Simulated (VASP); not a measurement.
Write the native input for VASP 6.6.1 that does the following.

```yaml
Task: single point
Functional: PBE
Potentials_or_basis: VASP PAW PBE potentials, release 64 (Au, La, Mg)
Cutoff: 520 eV
k_mesh: 2 × 3 × 2
Occupations: methfessel-paxton, width 0.15 eV
Spin: no spin polarisation
Dipole_correction: no
Further_INCAR_settings: LREAL = Auto; ALGO = Fast; EDIFF = 1e-06; NBANDS = 64
```

The structure of La4Mg7Au4 (a cell with a defect) lies in POSCAR:

```
La4Mg7Au4
1.0
    9.0220180000     -0.0000004300      0.0000000000
    2.2555042500     -5.2977201100      0.0000000000
    0.0000000000      0.0000000000     -8.0809540000
Au La Mg
4 4 7
Direct
    0.3913897703      0.4387375670      0.7498051591
    0.1108595583      0.5468608934      0.2448282715
    0.8847495837      0.4617727190      0.7501343282
    0.6209570172      0.5361234029      0.2483372631
    0.0393625398      0.8903682877      0.7495278404
    0.4656721161      0.1228597937      0.2591034425
    0.5200341257      0.8649386304      0.7385840830
    0.9764438213      0.1188453839      0.2545611570
    0.1775844254      0.3014696682      0.9432966702
    0.3283844182      0.6981276440      0.0632755737
    0.1729187341      0.3314642694      0.5544944322
    0.6775254830      0.2870847604      0.9429578488
    0.8235334366      0.7074925757      0.4431823272
    0.8204547920      0.7105786204      0.0519344622
    0.6766690543      0.2891586715      0.5552854279
```

These files were run (other wordings do the same):

INCAR

```
  ALGO = Fast
  EDIFF = 1E-6
  ENCUT = 520
  GGA = PE
  ISIF = 2
  ISMEAR = 1
  LASPH = True
  LCHARG = False
  LREAL = Auto
  LWAVE = False
  NBANDS = 64
  NELM = 100
  PREC = Accurate
  SIGMA = 0.15
```

KPOINTS

```
k-points
0
Gamma
  2 3 2
```

Potentials or basis: VASP PAW PBE potentials, release 64 (Au, La, Mg).

Launch:

```sh
$ cat potpaw_PBE.64/Au/POTCAR potpaw_PBE.64/La/POTCAR potpaw_PBE.64/Mg/POTCAR > POTCAR
$ mpirun -np 1 vasp_std > vasp.out
```

Results of the run:

```json
{
 "Pressure": "0.6 GPa",
 "Largest force": "0.019 eV/Å",
 "Band gap on the k mesh": "none (metal or under the smearing width)"
}
```

Caveat: the k mesh is coarse (spacing up to 0.40 Å⁻¹), so the values aren't converged.

Wall time 13 min on 1 thread of Intel(R) Xeon(R) 6975P-C (Granite Rapids) (shared host), peak memory 0.55 GiB.
